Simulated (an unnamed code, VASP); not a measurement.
**SnAs: VASP beside the unnamed code**

Aim: how closely do two programs agree when they are given the same cell, functional and k mesh? The cell is taken from a series of VASP runs on this material, whose earlier steps may have relaxed, scaled or displaced it; both programs get it as it stands.

Main program and level: unnamed code; plane waves, with VASP 6.6.1 beside it; zone-centre phonons at PBEsol with D3(BJ) and zone-centre phonons at r2SCAN with rVV10.

## Step 1: The structure

It takes space group Fm-3m (No. 225, cubic). Conventional cell: a = 5.645 Å, b = 5.645 Å, c = 5.645 Å, α = 90.00°, β = 90.00°, γ = 90.00°. Nearest to Sn lie 6 As at 2.82 Å. As has 6 Sn at 2.82 Å nearest. Farther neighbours are not listed.

## Step 2: unnamed code: zone-centre phonons, PBEsol with D3(BJ)

The unnamed code runs on its default PAW (the set named soft_2) files.

Second derivatives magnify differences that forces hide, and they need a tight electronic threshold.

input.yaml

```yaml
crystal:
  lattice:
    - [0.0, 2.8223487543, 2.8223487543]
    - [2.8223487543, 0.0, 2.8223487543]
    - [2.8223487543, 2.8223487543, 0.0]
  atoms:
    - { symbol: Sn, position: [0.0, 0.0, 0.0] }
    - { symbol: As, position: [0.5, 0.5, 0.5] }
hamiltonian:
  xc: pbesol
  pseudopotentials: { kind: paw }
  dispersion: d3bj
kpoints:
  mp_grid: { grid: [12, 12, 12] }
scf:
  occupations: { method: methfessel_paxton, width: 0.15 }
phonons:
  method: dfpt
  qpoints: [[0, 0, 0]]
```

The run is started by

```bash
$ dft run input.yaml --threads 4 --pin off --max-ram 9216MiB --backend cpu --events-out ev --progress --plain --runs-dir out
```

Numbers of over 12 decimals in the logs are rounded to 6 here.

The program printed:

```text
Engine: dft, x86_64-unknown-linux-gnu
Pseudopotentials: kind: paw
Pseudopotential: Sn, paw, valence charge 14, recommended cutoff 420 eV (normal), Sn.paw
Pseudopotential: As, paw, valence charge 15, recommended cutoff 420 eV (normal), As.paw
Functional definition: PBEsol
  exchange = pbesol_x
  correlation = pbesol_c
Crystal: 2 atoms, lattice volume = 44.964 Å³
Basis set: ecut = 420 eV, 893 PW (Γ), exchange–correlation on 54×54×54 points (8 copies of the dense FFT grid, shifted against one another)
Bands: 19, of which v1, the nominal top of the filled ones, is band 15 counted from 1 (14 counted from 0)
Symmetry: 48 space group operations
k-points: 163 of 1728 (irreducible under 8 space group operations, time reversal used)
Non-local potential: Sn, projectors of the file, l = 0: 2, l = 1: 2, l = 2: 2, l = 3: 2
Non-local potential: As, projectors of the file, l = 0: 2, l = 1: 2, l = 2: 3, l = 3: 1
PAW form: soft (Blöchl's): semilocal exchange-correlation on the pseudo side does not see the compensation charge
PAW frozen core: Sn, regenerated for the run's functional, and the local potential with it (the file was generated under x = pbe(κ = 0.804, μ = 0.219515), c = pbe(β = 0.066725))
PAW frozen core: As, regenerated for the run's functional, and the local potential with it (the file was generated under x = pbe(κ = 0.804, μ = 0.219515), c = pbe(β = 0.066725))
PAW one-centre angular grid: Sn, 590 points (default); XC on 64 Gauss nodes
PAW one-centre angular grid: As, 590 points (default); XC on 64 Gauss nodes
Initial density: superposition of atomic densities (neutral atoms: chi_scale 0, normalization atom), corrected by the library's trained network
Initial wavefunctions: pseudopotential atomic-orbital guess
Functional: x = pbesol(κ = 0.804, μ = 0.123457), c = pbesol(β = 0.046)
SCF iter   1: F=—  HF=-10763.796893 eV  |F-HF|=—  |Δ(HF+E_count)|=         —  Δρ=2.82e-3  dr2=4.59e-3  ethr=1.77e-3  ⟨swp⟩=5.1  Hψ=14519  notcnv=0
preconditioner: auto → Kerker (q_TF=auto, 2.536 Å⁻¹)  [metal: Δε(μ)=0.092 eV  Ē_g=18.505 eV  σ=0.150 eV  W_gap=0.47  n_scr=14 (ndim 8)  ℏωp=24.1 eV  f_vac=0.000  D(μ)=0.34/eV (n_scr^D=0)]
SCF iter   2: F=—  HF=-10763.794399 eV  |F-HF|=—  |Δ(HF+E_count)|=   2.49e-3  S|Δr|=    0.00e0  Δρ=1.75e-3  dr2=1.71e-3  ethr=1.58e-5  ⟨swp⟩=2.4  Hψ=6824  notcnv=0
preconditioner: auto → none  [insulator: Δε(μ)=0.101 eV  Ē_g=18.517 eV  σ=0.150 eV  W_gap=0.52  n_scr=14 (ndim 8)  ℏωp=24.1 eV  f_vac=0.000  D(μ)=0.34/eV (n_scr^D=0)  ε∞_Penn≈2.7]
SCF iter   3: F=—  HF=-10763.793969 eV  |F-HF|=—  |Δ(HF+E_count)|=   4.30e-4  S|Δr|=    0.00e0  Δρ=4.98e-4  dr2=5.61e-5  ethr=5.91e-6  ⟨swp⟩=2.0  Hψ=4627  notcnv=0
SCF iter   4: F=—  HF=-10763.793935 eV  |F-HF|=—  |Δ(HF+E_count)|=   3.40e-5  S|Δr|=    0.00e0  Δρ=1.46e-4  dr2=8.05e-6  ethr=1.94e-7  ⟨swp⟩=2.0  Hψ=5436  notcnv=0
SCF iter   5: F=—  HF=-10763.793935 eV  |F-HF|=—  |Δ(HF+E_count)|=   1.48e-7  S|Δr|=    0.00e0  Δρ=4.78e-5  dr2=1.91e-6  ethr=2.78e-8  ⟨swp⟩=3.0  Hψ=5505  notcnv=0
SCF iter   6: F=—  HF=-10763.793935 eV  |F-HF|=—  |Δ(HF+E_count)|=   7.97e-7  S|Δr|=    0.00e0  Δρ=6.33e-6  dr2=2.63e-8  ethr=6.57e-9  ⟨swp⟩=2.1  Hψ=3752  notcnv=0
SCF iter   7: F=—  HF=-10763.793935 eV  |F-HF|=—  |Δ(HF+E_count)|=   1.50e-9  S|Δr|=    0.00e0  Δρ=2.09e-6  dr2=1.17e-9  ethr=9.07e-11  ⟨swp⟩=2.1  Hψ=4957  notcnv=0
SCF iter   8: F=-10763.793935 eV  HF=-10763.793935 eV  |F-HF|=1.82e-12  |Δ(HF+E_count)|=  6.68e-10  S|Δr|=    0.00e0  Δρ=9.58e-8  dr2=2.53e-12  ethr=1.00e-12  ⟨swp⟩=5.4  Hψ=16093  notcnv=0
SCF 1 converged in 8 iterations: F = -10763.793935 eV  dr2 = 2.53e-12
  greatest PAW one-centre occupation: 0.999 electrons in one spin orbital (limit 2), on the As atom at site 1 (counted from 0), in its partial waves of l = 2
DFPT response loops at Γ: preconditioner auto → Kerker (q_TF=auto, 2.536 Å⁻¹) (partly filled bands, converged f_vac=0.000); β = 1.00, the filter's whole step (`scf.mixing.beta` (0.50) is not read by the response loops under this deck's `scf.mixing.preconditioner`; to damp them name `kerker` or `kerker_dos`, under which they read `scf.mixing.beta`, and type it under 1.00, their step now; both keys bind the ground state too); Broyden in place of MSR1
SCF converged after 8 iterations
Stability not checked: this state was not tested for a lower state beside it, because cold or Methfessel-Paxton smearing, or corrected tetrahedra, fill the levels in a way that the test cannot read (fill_not_monotonic; see scf.lower_state_search)
Free energy (F): -10763.793935 eV
Harris-Foulkes:  -10763.793935 eV  (|F-HF|=1.82e-12)
Internal energy: -10763.794342 eV  (E = F + TS)
E sigma→0 (E₀):  -10763.794036 eV
Entropy (-TS):   0.000407 eV (0.204 meV/atom)
Fermi energy:    11.688383 eV
--- Per-component energies (eV) ---
  E_band       = -283.573334
  E_kinetic    = 291.764873
  E_local      = -2413.242214  (includes V_loc(G=0)·N_el)
  E_nonlocal   = -698.674030
  E_hartree    = 1418.912570
  E_xc         = -458.983845
  E_vxc        = -177.553349  (∫ρ·V_xc dr)
  E_paw        = -5858.212772  (= ΣΔE_a)
  E_vpaw       = -123.693801  (= ΣTr[D̂ρ^β])
  E_aug_tail   = 0.000003  (compensation charges beyond the density's cutoff)
  E_ewald      = -3045.789939
  E_disp       = -0.820257  (pairwise vdW)
  E_core_change = 1.251268  (= ΣΔE_core)
  E_smearing   = 0.000407  (= −TS)
  E_closure    = 0.000000  (closes the sum)
  Σ components = -10763.793935   (vs F -10763.793935, Δ=0.00e0)
--- Band table (eV; the first three rows and the last of 163) ---
  k-point 0: bands = [... 11 lower, 9.2262, 10.4737, 10.4737, 10.4737, 17.2729, 17.2729, 17.2729, 17.6224]
  k-point 1: bands = [... 11 lower, 8.3640, 10.4821, 10.4821, 11.1609, 16.6493, 16.6844, 16.6844, 17.6771]
  k-point 2: bands = [... 11 lower, 7.0237, 10.5164, 10.5164, 11.9463, 15.6603, 15.6603, 15.8393, 17.7064]
  k-point 162: bands = [... 11 lower, 4.4148, 6.5332, 6.5332, 12.6159, 13.8652, 17.5972, 17.5972, 20.7990]
--- Phonons (Γ-DFPT): 2 representative perturbations + reference, on 163 of 1728 k-points (Σ response iterations 6) ---
  k mesh reduced under 8 symmetry operations, with k and −k counted as one. Each operation leaves every solved perturbation unchanged. A smaller set is not used because it would not reduce the number of displacements times k-points to solve
  ASR residual: 1.280e-4 → 0.000e0 eV/Å²; symmetrization residual: 1.124e-6 eV/Å²
  pairwise dispersion correction: d3bj (s6 = 1.0, s8 = 2.9491, a1 = 0.4466, a2_bohr = 6.1742), with the weights of each atom's references fixed at the reference crystal's, and the forces and stress that the weights' published response gives there kept as a pressure on the atom's counted neighbours (hamiltonian.dispersion)
  ASR residual per site (eV/Å²): 5.88e-5 1.28e-4
  Γ frequencies (cm⁻¹): 0.00 0.00 0.00 110.25 110.25 110.25
  non-analytic LO–TO correction: not included (Born effective charges unavailable; polar crystals: no LO–TO splitting at Γ)
--- Phonons (arbitrary-q DFPT): 1 explicit q-point ---
  q = [0, 0, 0] (of the zone-centre solve; hermiticity 1.09e-6, symmetrization 1.49e-12): 0.00 0.00 0.00 110.25 110.25 110.25
  sum rule: each row above includes the acoustic sum rule's correction from the zone centre's row sums; it moved no ω² by more than (0.68 cm⁻¹)²
```

The job ended after 7.6 s (4 threads of Intel Xeon Platinum 8488C (Sapphire Rapids), shared host; peak memory 0.77 GiB; 27 s of CPU time).

## Step 3: VASP: zone-centre phonons, PBEsol with D3(BJ)

The same cell, functional, mesh and smearing now go to VASP, with its own data sets and cutoff.

Lines of VASP's logs that name or quote its potential files are left out.

INCAR

```
SYSTEM = SnAs
PREC = Accurate
ENCUT = 450
EDIFF = 1E-08
NELM = 100
ISMEAR = 1
SIGMA = 0.15
LREAL = .FALSE.
ALGO = Normal
GGA = PS
IVDW = 12
NBANDS = 15
LORBIT = 11
LWAVE = .FALSE.
LCHARG = .FALSE.
KPAR = 2
IBRION = 6
NFREE = 2
POTIM = 0.015
NSW = 1
ISIF = 2
```

POSCAR

```
SnAs
1.0
    0.0000000000      2.8223487543      2.8223487543
    2.8223487543      0.0000000000      2.8223487543
    2.8223487543      2.8223487543      0.0000000000
Sn As
1 1
Direct
    0.0000000000      0.0000000000      0.0000000000
    0.5000000000      0.5000000000      0.5000000000
```

KPOINTS

```
Automatic mesh
0
Gamma
12 12 12
0 0 0
```

PAW data sets: Sn_d and As (PBE family, release 64).

The run is started by

```bash
$ mpirun -np 2 vasp_std
```

The program printed:

```text
[banner, memory and clock lines left out]
running    2 mpi-ranks, on    1 nodes
 distrk:  each k-point on    1 cores,    2 groups
 distr:  one band on    1 cores,    1 groups

 POSCAR found type information on POSCAR SnAs
 POSCAR found :  2 types and       2 ions
|                                                                             |
|               ----> ADVICE to this user running VASP <----                  |
|                                                                             |
|     You enforced a specific xc type in the INCAR file but a different       |
|     [... a line on the potential file left out ...]
|     I HOPE YOU KNOW WHAT YOU ARE DOING!                                     |
|                                                                             |

 LDA part: xc-table for (Slater+PW92), standard interpolation
 POSCAR, INCAR and KPOINTS ok, starting setup
 FFT: planning ... GRIDC
 FFT: planning ... GRID_SOFT
 FFT: planning ... GRID
 WAVECAR not read
 entering main loop
       N       E                     dE             d eps       ncg     rms          rms(c)
DAV:   1     0.106558050802E+03    0.10656E+03   -0.84565E+03  2230   0.145E+03
DAV:   2    -0.136947291630E+01   -0.10793E+03   -0.10507E+03  2342   0.346E+02
DAV:   3    -0.947329335976E+01   -0.81038E+01   -0.80513E+01  2769   0.838E+01
DAV:   4    -0.964531426505E+01   -0.17202E+00   -0.17199E+00  2482   0.132E+01
DAV:   5    -0.965127704734E+01   -0.59628E-02   -0.59626E-02  3111   0.231E+00    0.293E+00
DAV:   6    -0.954681137531E+01    0.10447E+00   -0.18588E-01  3220   0.495E+00    0.173E+00
DAV:   7    -0.953614334668E+01    0.10668E-01   -0.50060E-02  2951   0.192E+00    0.544E-01
DAV:   8    -0.953497449157E+01    0.11689E-02   -0.44328E-03  2713   0.775E-01    0.689E-02
DAV:   9    -0.953496553813E+01    0.89534E-05   -0.33143E-04  2922   0.226E-01    0.589E-02
DAV:  10    -0.953496495502E+01    0.58311E-06   -0.25183E-05  2609   0.371E-02    0.330E-02
DAV:  11    -0.953496261364E+01    0.23414E-05   -0.85020E-06  3240   0.301E-02    0.481E-03
DAV:  12    -0.953496234452E+01    0.26912E-06   -0.95480E-07  2797   0.105E-02    0.309E-03
DAV:  13    -0.953496232962E+01    0.14900E-07   -0.19571E-08  2321   0.130E-03    0.205E-03
DAV:  14    -0.953496231167E+01    0.17951E-07   -0.73673E-08  2736   0.321E-03    0.234E-04
DAV:  15    -0.953496231433E+01   -0.26589E-08   -0.46033E-09  1507   0.483E-04
   1 F= -.10354978E+02 E0= -.10355104E+02  d E =0.375024E-03
[...]
2 F= -.10354749E+02 E0= -.10354875E+02  d E =0.377673E-03
[...]
3 F= -.10354749E+02 E0= -.10354875E+02  d E =0.377675E-03
[...]
4 F= -.10354743E+02 E0= -.10354869E+02  d E =0.377677E-03
 Finite differences progress:
  Degree of freedom:   2/  2
  Displacement:        1/  2
  Total:               3/  4
 bond charge predicted
       N       E                     dE             d eps       ncg     rms          rms(c)
DAV:   1    -0.953392030888E+01    0.80610E-03   -0.31070E-01  4981   0.224E+00    0.117E-01
DAV:   2    -0.953477138681E+01   -0.85108E-03   -0.97838E-03  5779   0.551E-01    0.470E-02
DAV:   3    -0.953472898073E+01    0.42406E-04   -0.11368E-04  5954   0.726E-02    0.175E-02
DAV:   4    -0.953472686466E+01    0.21161E-05   -0.17593E-05  5877   0.247E-02    0.539E-03
DAV:   5    -0.953472640001E+01    0.46465E-06   -0.21215E-06  5534   0.946E-03    0.678E-04
DAV:   6    -0.953472641701E+01   -0.17003E-07   -0.19784E-07  6286   0.305E-03    0.443E-04
DAV:   7    -0.953472641357E+01    0.34461E-08   -0.65959E-09  4264   0.598E-04
   5 F= -.10354743E+02 E0= -.10354869E+02  d E =0.377668E-03
 Finite differences progress:
  Degree of freedom:   2/  2
  Displacement:        2/  2
  Total:               4/  4
```

From OUTCAR (step 3):

```text
ion  position               nearest neighbor table
   1  0.000  0.000  0.000-   2 2.82   2 2.82   2 2.82   2 2.82   2 2.82   2 2.82
   2  0.500  0.500  0.500-   1 2.82   1 2.82   1 2.82   1 2.82   1 2.82   1 2.82

  LATTYP: Found a face centered cubic cell.
 ALAT       =     5.6446975086

 Subroutine GETGRP returns: Found 48 space group operations
 (whereof 48 operations were pure point group operations)

The static configuration has the point symmetry O_h .

 Found     72 irreducible k-points:

   k-points           NKPTS =     72   k-points in BZ     NKDIM =     72   number of bands    NBANDS=     15

   dimension x,y,z NGX =    28 NGY =   28 NGZ =   28
   dimension x,y,z NGXF=    56 NGYF=   56 NGZF=   56

   ENCUT  =  450.0 eV  33.07 Ry    5.75 a.u.   6.90  6.90  6.90*2*pi/ulx,y,z

   NELECT =      19.0000    total number of electrons

 k-points in reciprocal lattice and weights: Automatic mesh
   0.00000000  0.00000000  0.00000000       0.001
   0.08333333  0.00000000  0.00000000       0.005
   0.16666667  0.00000000  0.00000000       0.005
   0.25000000  0.00000000  0.00000000       0.005
   0.33333333  0.00000000  0.00000000       0.005
   0.41666667  0.00000000  0.00000000       0.005
   0.50000000  0.00000000  0.00000000       0.002
   0.08333333  0.08333333  0.00000000       0.003
   0.16666667  0.08333333  0.00000000       0.014
[...]
-0.33333333  0.50000000  0.16666667       0.007
  -0.25000000  0.50000000  0.25000000       0.003

 Edisp (eV)   -0.82002

 average (electrostatic) potential at core
       1 -99.4665       2 -47.0036

 E-fermi :   7.4924

 k-point     1 :       0.0000    0.0000    0.0000
  band No.  band energies     occupation
    ...
      6      -6.1024      2.00000
      7       5.0448      2.00000
      8       6.2783      2.00000
      9       6.2792      2.00000
     10       6.2792      2.00000
     11      13.0644      0.00000
     12      13.0644      0.00000
     13      13.0752      0.00000
     14      13.4126      0.00000
     15      13.4224      0.00000

 k-point     2 :       0.0833    0.0000    0.0000
  band No.  band energies     occupation
    ...
      6      -6.0150      2.00000
      7       4.1770      2.00000
      8       6.2870      2.00000
      9       6.2876      2.00000
     10       6.9708      2.00001
     11      12.4412      0.00000
     12      12.4816      0.00000
     13      12.4910      0.00000
     14      13.4708      0.00000
     15      13.6469      0.00000

 k-point     3 :       0.1667    0.0000    0.0000
  band No.  band energies     occupation
    ...
      5     -14.0488      2.00000
      6      -5.7555      2.00000
      7       2.8331      2.00000
      8       6.3213      2.00000
      9       6.3219      2.00000
     10       7.7571     -0.03165
     11      11.4586      0.00000
     12      11.4599      0.00000
     13      11.6412      0.00000
     14      13.5023      0.00000
    ...

 Edisp (eV)   -0.82002

  Total       0.00849    -0.00080    -0.00080     0.00000     0.00000    -0.00000
  in kB       0.30235    -0.02833    -0.02833     0.00000     0.00000    -0.00000
  external pressure =        0.08 kB  Pullay stress =        0.00 kB

  energy-cutoff  :      450.00
  volume of cell :       44.96
      direct lattice vectors                 reciprocal lattice vectors
     0.000000000  2.822348754  2.822348754    -0.177157412  0.177157412  0.177157412
     2.822348754  0.000000000  2.822348754     0.177157412 -0.177157412  0.177157412
     2.822348754  2.822348754  0.000000000     0.177157412  0.177157412 -0.177157412

 POSITION                                       TOTAL-FORCE (eV/Angst)
 -----------------------------------------------------------------------------------
      0.00000      0.00000      0.00000        -0.031447      0.000000      0.000000
      2.80735      2.82235      2.82235         0.031447      0.000000      0.000000
 -----------------------------------------------------------------------------------
    total drift:                               -0.000016     -0.000000     -0.000000

  FREE ENERGIE OF THE ION-ELECTRON SYSTEM (eV)
  ---------------------------------------------------
  free  energy   TOTEN  =       -10.3547431500 eV

  energy  without entropy=      -10.3551208178  energy(sigma->0) =      -10.35486904

 Eigenvectors and eigenvalues of the dynamical matrix
 ----------------------------------------------------

   1 f  =    3.333557 THz    20.945354 2PiTHz  111.195480 cm-1    13.786476 meV
             X         Y         Z           dx          dy          dz
      0.000000  0.000000  0.000000     0.000000    0.620163    0.000000
      2.822349  2.822349  2.822349     0.000000   -0.784473    0.000000

   2 f  =    3.333557 THz    20.945354 2PiTHz  111.195480 cm-1    13.786476 meV
             X         Y         Z           dx          dy          dz
      0.000000  0.000000  0.000000    -0.620163    0.000000    0.000000
      2.822349  2.822349  2.822349     0.784473    0.000000    0.000000

   3 f  =    3.333557 THz    20.945354 2PiTHz  111.195480 cm-1    13.786476 meV
             X         Y         Z           dx          dy          dz
      0.000000  0.000000  0.000000     0.000000    0.000000   -0.620163
      2.822349  2.822349  2.822349     0.000000    0.000000    0.784473

   4 f/i=    0.007968 THz     0.050067 2PiTHz    0.265800 cm-1     0.032955 meV
             X         Y         Z           dx          dy          dz
      0.000000  0.000000  0.000000     0.784473    0.000000    0.000000
      2.822349  2.822349  2.822349     0.620163    0.000000    0.000000

   5 f/i=    0.007968 THz     0.050067 2PiTHz    0.265800 cm-1     0.032955 meV
             X         Y         Z           dx          dy          dz
      0.000000  0.000000  0.000000     0.000000   -0.784473    0.000000
      2.822349  2.822349  2.822349     0.000000   -0.620163    0.000000

   6 f/i=    0.007968 THz     0.050067 2PiTHz    0.265800 cm-1     0.032955 meV
             X         Y         Z           dx          dy          dz
      0.000000  0.000000  0.000000     0.000000    0.000000    0.784473
      2.822349  2.822349  2.822349     0.000000    0.000000    0.620163

 ELASTIC MODULI CONTR FROM IONIC RELAXATION (kBar)
 Direction    XX          YY          ZZ          XY          YZ          ZX
 --------------------------------------------------------------------------------
 XX           0.0000      0.0000      0.0000      0.0000      0.0000      0.0000
 YY           0.0000      0.0000      0.0000      0.0000      0.0000      0.0000
 ZZ           0.0000      0.0000      0.0000      0.0000      0.0000      0.0000
 XY           0.0000      0.0000      0.0000      0.0000      0.0000      0.0000
 YZ           0.0000      0.0000      0.0000      0.0000      0.0000      0.0000
 ZX           0.0000      0.0000      0.0000      0.0000      0.0000      0.0000
 --------------------------------------------------------------------------------

 total charge
# of ion       s       p       d       tot
------------------------------------------
    1        1.221   0.982  10.027  12.229
    2        1.265   1.464   0.038   2.767
--------------------------------------------------
tot          2.486   2.446  10.065  14.997

[... 3 further parts left out ...]
```

CONTCAR:

```
SnAs
   1.00000000000000
     0.0000000000000000    2.8223487543000001    2.8223487543000001
     2.8223487543000001    0.0000000000000000    2.8223487543000001
     2.8223487543000001    2.8223487543000001    0.0000000000000000
  Sn              As
     1     1
Direct
     0.0000000000000000    0.0000000000000000    0.0000000000000000
     0.5026573611742962    0.4973426388257038    0.4973426388257038
```

## Step 4: Comparison

Known differences besides the potentials themselves: the data sets hold 29 valence electrons in the unnamed code (default PAW (the set named soft_2) files) and 19 in VASP; the cutoff is 420 eV in the unnamed code and 450 eV in VASP; the unnamed code makes its cores anew for this functional, VASP keeps those of its PBE data sets; VASP leaves aspherical gradient terms in its spheres out (LASPH is not set), the unnamed code keeps them; the unnamed code takes the dispersion share of the force constants at frozen C6 weights, VASP differentiates the full forces; VASP uses finite displacements, the unnamed code perturbation theory. Total energies have different zeros and are not compared.

The two programs side by side:

| quantity | unnamed code | VASP | difference |
| --- | --- | --- | --- |
| optical mode 1 to 3 (cm⁻¹) | 110.2 | 111.2 | -0.85 % |

Modes are paired by rising frequency and degeneracy, not by their patterns, so a pair may still set unlike modes beside each other.

[end of part 1 of 2]

[Lines on the potential files, build, host, timing and source positions are cut from VASP's logs without a mark.]

[Logs are printed without paths, hosts, clocks, repeated set-up lines and the standing remarks that a program may print on its own settings, such as how far it seeks lower states.]

[Hosts, paths, dates, database ids (printed as entryN), source tags and the programs' standing remarks are cut or masked in the printed files.]
